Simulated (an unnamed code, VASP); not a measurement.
# Cross-check of ZnBr2 between VASP and the unnamed code, part 2 of 2

Wanted: the spread between two codes on one cell, functional and k mesh. The cell is taken from a series of VASP runs on this material, whose earlier steps may have relaxed, scaled or displaced it; both programs get it as it stands. Other levels of theory on this material are compared in a session of their own.

VASP 6.6.1 and the unnamed code.

So far. Step 2 (VASP: band structure, PBEsol, spin-orbit coupling): The run ends at a pressure of -1.67 GPa, with forces up to 0.0056 eV/Å.

### Step 3. The unnamed code: band structure, PBEsol, spin-orbit coupling

Level of this step: the unnamed code beside VASP: Kohn-Sham DFT, plane waves, PBEsol, spin-orbit coupling (unnamed code).

The unnamed code runs on its fully relativistic PAW (standard-fr) files.

The same cell, functional, mesh and smearing now go to the unnamed code, which takes its cutoff from its data sets.

The input, input.yaml:

```yaml
crystal:
  lattice:
    - [3.16047, -2.140532, 0.0]
    - [3.16047, 2.140532, 0.0]
    - [-1.24067, 0.0, 6.955843]
  atoms:
    - { symbol: Zn, position: [0.0, 0.0, 0.0] }
    - { symbol: Br, position: [0.2703384834, 0.2703384834, 0.7969717345] }
    - { symbol: Br, position: [0.7296615166, 0.7296615166, 0.2030282655] }
hamiltonian:
  xc: pbesol
  pseudopotentials: { kind: paw_fr }
magnetization:
  noncollinear: true
  spin_orbit: true
kpoints:
  mp_grid: { grid: [8, 8, 4] }
  band_path:
    path:
      - [0.0, 0.0, 0.0]
      - [-0.16667, -0.16667, 0.0]
      - [-0.33333, -0.33333, 0.0]
      - [-0.5, -0.5, 0.0]
      - [-0.5082, -0.5082, 0.10446]
      - [-0.51805, -0.51805, 0.22981]
      - [-0.52461, -0.52461, 0.31338]
      - [-0.51477, -0.51477, 0.38803]
      - [-0.50656, -0.50656, 0.45024]
      - [-0.51002, -0.48998, 0.5]
      - [-0.5601, -0.4399, 0.5]
      - [-0.62021, -0.37979, 0.5]
      - [-0.32642, 0.32642, 0.5]
      - [-0.18653, 0.18653, 0.5]
      - [-0.06995, 0.06995, 0.5]
      - [-0.06338, -0.06338, 0.52488]
      - [-0.22185, -0.22185, 0.58709]
      - [-0.412, -0.412, 0.66173]
      - [-0.51756, -0.48244, 0.0]
      - [-0.57023, -0.42977, 0.0]
      - [-0.61412, -0.38588, 0.0]
      - [-0.29466, 0.29466, 0.0]
      - [-0.17189, 0.17189, 0.0]
      - [-0.02456, 0.02456, 0.0]
      - [-0.1, 0.0, 0.0]
      - [-0.3, 0.0, 0.0]
      - [-0.46667, 0.0, 0.0]
      - [-0.5, 0.0, 0.5]
      - [-0.36667, 0.0, 0.36667]
      - [-0.2, 0.0, 0.2]
      - [0.0, 0.0, 0.0]
    npoints: 1
scf:
  occupations: { method: gaussian, width: 0.02 }
  n_extra_bands: 14
output:
  forces: true
  stress: true
  eigenvalues: true
```

Started as:

```bash
dft run input.yaml --threads 2 --pin off --max-ram 4608MiB --backend cpu --events-out ev --progress --plain --runs-dir out
```

Numbers of over 12 decimals in the logs are rounded to 6 here.

What it wrote:

```text
scf.n_extra_bands = 14 over 26 filled bands (N_el = 26.0): the run solves 40 bands
Engine: dft, aarch64-unknown-linux-gnu
Pseudopotentials: kind: paw_fr
Pseudopotential: Zn, paw_fr, valence charge 12, recommended cutoff 420 eV (normal), Zn.paw#standard-fr
Pseudopotential: Br, paw_fr, valence charge 7, recommended cutoff 420 eV (normal), Br.paw#standard-fr
Functional definition: PBEsol
  exchange = pbesol_x
  correlation = pbesol_c
non-collinear run that drives no moment, with spin-orbit: no starting moment large enough to seed its density (crystal.atoms[].spin), no starting occupations that ask for one, no magnetisation constraint and no magnetic field, so the semilocal B_xc is pinned to zero
Crystal: 3 atoms, lattice volume = 94.114 Å³
Basis set: ecut = 420 eV, 1853 PW (Γ), exchange–correlation on 54×54×96 points (8 copies of the dense FFT grid, shifted against one another)
Bands: 40, of which v1, the nominal top of the filled ones, is band 26 counted from 1 (25 counted from 0)
Symmetry: 4 space group operations + 4 with time reversal
Magnetic group: BNS 12.59 (UNI 66), of the structure as read, at distance tolerance 4.5e-5 Å
k-points: 78 of 256
Projection manifold: j_resolved (fully-relativistic pseudo-atomic orbitals)
Non-local potential: Zn, projectors of the file, l = 0: 2, l = 1: 4, l = 2: 6, l = 3: 2
Non-local potential: Br, projectors of the file, l = 0: 2, l = 1: 4, l = 2: 4
PAW form: soft (Blöchl's): semilocal exchange-correlation on the pseudo side does not see the compensation charge
PAW frozen core: Zn, regenerated for the run's functional, and the local potential with it (the file was generated under x = pbe(κ = 0.804, μ = 0.219515), c = pbe(β = 0.066725))
PAW frozen core: Br, regenerated for the run's functional, and the local potential with it (the file was generated under x = pbe(κ = 0.804, μ = 0.219515), c = pbe(β = 0.066725))
PAW one-centre angular grid: Zn, 590 points (default); XC on 64 Gauss nodes
PAW one-centre angular grid: Br, 110 points (default); XC on 64 Gauss nodes
Initial density: superposition of atomic densities (chi_scale 0.1, normalization cell, long waves kept (reshape's long-wave potential 0.28 eV rms))
Initial wavefunctions: pseudopotential atomic-orbital guess
Functional: x = pbesol(κ = 0.804, μ = 0.123457), c = pbesol(β = 0.046)
SCF iter   1: F=—  HF=-8757.854994 eV  |F-HF|=—  |Δ(HF+E_count)|=         —  Δρ=5.48e-2  dr2=2.78e0  dr2_m=0.00e0 (ungated)  ethr=3.10e-3  |M|=0.00e0 ∫|m|=0.00e0 μB  |m|>n=0.0e0 m-floor=0.0e0 τ_xc=0.0e0  β_m=0.30  ⟨swp⟩=7.9  Hψ=9003  notcnv=0  defer=106
preconditioner: auto → Resta (q_TF=auto, 2.202 Å⁻¹)  ε∞=2.9  [insulator: Δε(μ)=2.659 eV  Ē_g=14.024 eV  σ=0.020 eV  W_gap=1.00  n_scr=20 (ndim 8)  ℏωp=19.5 eV  f_vac=0.183  D(μ)=0.00/eV (n_scr^D=0)  ε∞_Penn≈2.9]
spin=Noncollinear: Resta preconditioning applied to the charge; magnetization (m_x, m_y, m_z) channels mix plain (no charge-response kernel on spin).
SCF iter   2: F=—  HF=-8757.136270 eV  |F-HF|=—  |Δ(HF+E_count)|=   7.19e-1  Δρ=2.48e-2  dr2=6.39e-1  dr2_m=0.00e0 (ungated)  ethr=3.10e-3  |M|=0.00e0 ∫|m|=0.00e0 μB  |m|>n=0.0e0 m-floor=0.0e0 τ_xc=0.0e0  β_m=0.40  ⟨swp⟩=2.0  Hψ=2942  notcnv=0  defer=668
SCF iter   3: F=—  HF=-8756.912744 eV  |F-HF|=—  |Δ(HF+E_count)|=   2.24e-1  Δρ=8.23e-3  dr2=5.50e-2  dr2_m=0.00e0 (ungated)  ethr=2.46e-3  |M|=0.00e0 ∫|m|=0.00e0 μB  |m|>n=0.0e0 m-floor=0.0e0 τ_xc=0.0e0  β_m=0.48  ⟨swp⟩=2.4  Hψ=2031  notcnv=0  defer=668
SCF iter   4: F=—  HF=-8756.892143 eV  |F-HF|=—  |Δ(HF+E_count)|=   2.06e-2  Δρ=1.93e-3  dr2=2.91e-3  dr2_m=0.00e0 (ungated)  ethr=2.12e-4  |M|=0.00e0 ∫|m|=0.00e0 μB  |m|>n=0.0e0 m-floor=0.0e0 τ_xc=0.0e0  β_m=0.70  ⟨swp⟩=2.2  Hψ=2961  notcnv=0  defer=660
SCF iter   5: F=—  HF=-8756.895605 eV  |F-HF|=—  |Δ(HF+E_count)|=   3.46e-3  Δρ=4.89e-4  dr2=3.01e-4  dr2_m=0.00e0 (ungated)  ethr=1.12e-5  |M|=0.00e0 ∫|m|=0.00e0 μB  |m|>n=0.0e0 m-floor=0.0e0 τ_xc=0.0e0  β_m=0.85  ⟨swp⟩=2.3  Hψ=2490  notcnv=0  defer=660
SCF iter   6: F=—  HF=-8756.895924 eV  |F-HF|=—  |Δ(HF+E_count)|=   3.19e-4  Δρ=1.03e-4  dr2=1.87e-5  dr2_m=0.00e0 (ungated)  ethr=1.16e-6  |M|=0.00e0 ∫|m|=0.00e0 μB  |m|>n=0.0e0 m-floor=0.0e0 τ_xc=0.0e0  β_m=0.92  ⟨swp⟩=2.2  Hψ=2391  notcnv=0  defer=660
SCF iter   7: F=—  HF=-8756.895967 eV  |F-HF|=—  |Δ(HF+E_count)|=   4.36e-5  Δρ=7.48e-5  dr2=3.69e-6  dr2_m=0.00e0 (ungated)  ethr=7.18e-8  |M|=0.00e0 ∫|m|=0.00e0 μB  |m|>n=0.0e0 m-floor=0.0e0 τ_xc=0.0e0  β_m=0.95  ⟨swp⟩=2.0  Hψ=2241  notcnv=0  defer=660
SCF iter   8: F=-8756.895969 eV  HF=-8756.895969 eV  |F-HF|=2.16e-7  |Δ(HF+E_count)|=   1.79e-6  Δρ=6.90e-6  dr2=6.57e-8  dr2_m=0.00e0 (ungated)  ethr=3.85e-10  |M|=0.00e0 ∫|m|=0.00e0 μB  |m|>n=0.0e0 m-floor=0.0e0 τ_xc=0.0e0  ⟨swp⟩=11.9  Hψ=10846  notcnv=0
SCF 1 converged in 8 iterations: F = -8756.895969 eV  dr2 = 6.57e-8
  greatest PAW one-centre occupation: 0.988 electrons in one spin orbital (limit 2), on the Zn atom at site 0 (counted from 0), in its partial waves of l = 2
NSCF: frozen V_eff on 31 k-points
SCF converged after 8 iterations
Magnetization: |M| = 0.0000 μB,  M = (+0.0000, +0.0000, +0.0000) μB
Absolute magnetization: 0.0000 μB (∫|m|)
  site 0: m = (+0.0000, +0.0000, +0.0000) μB, |m| = 0.0000 μB  (R = 1.00 Å)
  site 1: m = (+0.0000, +0.0000, +0.0000) μB, |m| = 0.0000 μB  (R = 1.00 Å)
  site 2: m = (+0.0000, +0.0000, +0.0000) μB, |m| = 0.0000 μB  (R = 1.00 Å)
Free energy (F): -8756.895969 eV
Harris-Foulkes:  -8756.895969 eV  (|F-HF|=2.16e-7)
Internal energy: -8756.895969 eV  (E = F + TS)
E sigma→0 (E₀):  -8756.895969 eV
Fermi energy:    2.972083 eV
--- Per-component energies (eV) ---
  E_band       = -90.843349
  E_kinetic    = 395.994769
  E_local      = -3224.846007  (includes V_loc(G=0)·N_el)
  E_nonlocal   = 760.340737
  E_hartree    = 1330.559925
  E_xc         = -656.279916
  E_vxc        = -257.099072  (∫ρ·V_xc dr)
  E_paw        = -6201.523364  (= ΣΔE_a)
  E_vpaw       = -426.347419  (= ΣTr[D̂ρ^β])
  E_aug_tail   = -0.000365  (compensation charges beyond the density's cutoff)
  E_ewald      = -1162.126722
  E_core_change = 0.984973  (= ΣΔE_core)
  E_smearing   = -0.000000  (= −TS)
  E_closure    = -0.000000  (closes the sum)
  Σ components = -8756.895969   (vs F -8756.895969, Δ=0.00e0)
--- Forces (eV/Å), atoms counted from 1 ---
  atom   1  Zn     0.00000000     0.00000000     0.00000000
  atom   2  Br    -0.01888480     0.00000000     0.01858481
  atom   3  Br     0.01888480     0.00000000    -0.01858481
  max |Σ_I F_I| component: 3.47e-18 eV/Å
--- Stress (GPa, compression-positive) ---
       -1.632034       0.000000       0.086789
        0.000000      -2.942298       0.000000
        0.086789       0.000000      -0.211855
  P = ⅓ Tr σ = -1.5954 GPa (-15.954 kbar)
--- Band table (eV; the first three rows and the last of 78) ---
  k-point 0: bands = [... 22 lower, 1.2881, 1.2881, 1.3975, 1.3975, 4.4872, 4.4872, 6.3650, 6.3650, ... 10 higher]
  k-point 1: bands = [... 22 lower, 1.2594, 1.2594, 1.3277, 1.3277, 4.7897, 4.7897, 6.3820, 6.3820, ... 10 higher]
  k-point 2: bands = [... 22 lower, 1.2141, 1.2141, 1.3165, 1.3165, 5.0965, 5.0965, 6.3917, 6.3917, ... 10 higher]
  k-point 77: bands = [... 22 lower, 0.6532, 0.6532, 1.0111, 1.0111, 4.8783, 4.8783, 7.3145, 7.3145, ... 10 higher]
```

Elapsed: 38 s, on 2 threads of Arm Neoverse V2, shared host; peak memory 0.75 GiB.

### Step 4. Differences

Known differences besides the potentials themselves: spin-orbit coupling enters by fully relativistic files in the unnamed code and inside the spheres in VASP; the cutoff is 420 eV in the unnamed code and 400 eV in VASP; the unnamed code makes its cores anew for this functional, VASP keeps those of its PBE data sets. Total energies have different zeros and are not compared.

The two programs side by side:

| quantity | unnamed code | VASP | difference |
| --- | --- | --- | --- |
| pressure (GPa) | -1.60 | -1.67 | +0.07 |
| gap over the path points (eV) | 3.030 | 3.025 | +0.005 |

Levels at points of the path, from each program's valence-band top (eV; 8 filled, then empty):

| k (reciprocal lattice) | unnamed code | VASP |
| --- | --- | --- |
| 0.000 0.000 0.000 | -0.64 -0.64 -0.40 -0.40 -0.17 -0.17 -0.06 -0.06 3.03 3.03 4.91 4.91 6.36 6.36 | -0.63 -0.63 -0.40 -0.40 -0.17 -0.17 -0.06 -0.06 3.02 3.02 4.90 4.90 6.35 6.35 |
| -0.167 -0.167 0.000 | -1.19 -1.19 -0.81 -0.81 -0.47 -0.47 -0.21 -0.21 3.94 3.94 5.46 5.46 7.05 7.05 | -1.18 -1.18 -0.81 -0.81 -0.47 -0.47 -0.21 -0.21 3.93 3.93 5.46 5.46 7.04 7.04 |
| -0.333 -0.333 0.000 | -1.92 -1.92 -1.39 -1.39 -0.64 -0.64 -0.26 -0.26 3.72 3.72 5.60 5.60 7.65 7.65 | -1.92 -1.92 -1.39 -1.39 -0.64 -0.64 -0.26 -0.26 3.72 3.72 5.59 5.59 7.64 7.64 |
| -0.500 -0.500 0.000 | -2.24 -2.24 -1.44 -1.44 -0.72 -0.72 -0.27 -0.27 3.24 3.24 5.49 5.49 7.34 7.34 | -2.24 -2.24 -1.44 -1.44 -0.72 -0.72 -0.27 -0.27 3.23 3.23 5.49 5.49 7.34 7.34 |
| -0.508 -0.508 0.104 | -2.24 -2.24 -1.44 -1.44 -0.73 -0.73 -0.28 -0.28 3.26 3.26 5.53 5.53 7.39 7.39 | -2.24 -2.24 -1.44 -1.44 -0.73 -0.73 -0.29 -0.29 3.25 3.25 5.52 5.52 7.38 7.38 |
| -0.518 -0.518 0.230 | -2.23 -2.23 -1.43 -1.43 -0.76 -0.76 -0.35 -0.35 3.32 3.32 5.66 5.66 7.54 7.54 | -2.23 -2.23 -1.43 -1.43 -0.75 -0.75 -0.35 -0.35 3.32 3.32 5.65 5.65 7.54 7.54 |
| -0.525 -0.525 0.313 | -2.21 -2.21 -1.43 -1.43 -0.78 -0.78 -0.40 -0.40 3.38 3.38 5.76 5.76 7.70 7.70 | -2.22 -2.22 -1.43 -1.43 -0.77 -0.77 -0.40 -0.40 3.37 3.37 5.75 5.75 7.69 7.69 |
| -0.515 -0.515 0.388 | -2.21 -2.21 -1.44 -1.44 -0.79 -0.79 -0.43 -0.43 3.40 3.40 5.82 5.82 7.87 7.87 | -2.21 -2.21 -1.44 -1.44 -0.79 -0.79 -0.43 -0.43 3.40 3.40 5.82 5.82 7.86 7.86 |
| -0.507 -0.507 0.450 | -2.21 -2.21 -1.44 -1.44 -0.80 -0.80 -0.44 -0.44 3.42 3.42 5.85 5.85 7.91 7.91 | -2.21 -2.21 -1.44 -1.44 -0.80 -0.80 -0.44 -0.44 3.41 3.41 5.85 5.85 7.90 7.90 |
| -0.510 -0.490 0.500 | -2.22 -2.22 -1.45 -1.45 -0.80 -0.80 -0.45 -0.45 3.43 3.43 5.87 5.87 7.90 7.90 | -2.22 -2.22 -1.45 -1.45 -0.80 -0.80 -0.45 -0.45 3.42 3.42 5.86 5.86 7.89 7.89 |

At this near-relaxed geometry the largest component of a force difference is 20 meV/Å. Among the levels compared at these points, filled levels agree within 5 meV and empty ones within 8 meV. The unnamed code's pressure holds a Pulay correction of 0.04 GPa; VASP's holds none.

### Step 5. Outcome

```json
{
  "difference in gap over the path points (band structure, PBEsol, spin-orbit coupling)": "0.0052 eV",
  "r.m.s. force difference (band structure, PBEsol, spin-orbit coupling)": "11 meV/Å"
}
```

**Reading.** The r.m.s. force difference is 11 meV/Å (band structure, PBEsol, spin-orbit coupling), within the 12 meV/Å picked in this series as the mark of a large difference. 10 further runs of this series are not shown here. Such differences can come from data sets, numerical settings and the points named under the comparisons, not from the functional's error against experiment.

[Lines on the potential files, build, host, timing and source positions are cut from VASP's logs without a mark.]

[Logs are printed without paths, hosts, clocks, repeated set-up lines and the standing remarks that a program may print on its own settings, such as how far it seeks lower states.]

[Hosts, paths, dates, database ids (printed as entryN), source tags and the programs' standing remarks are cut or masked in the printed files.]
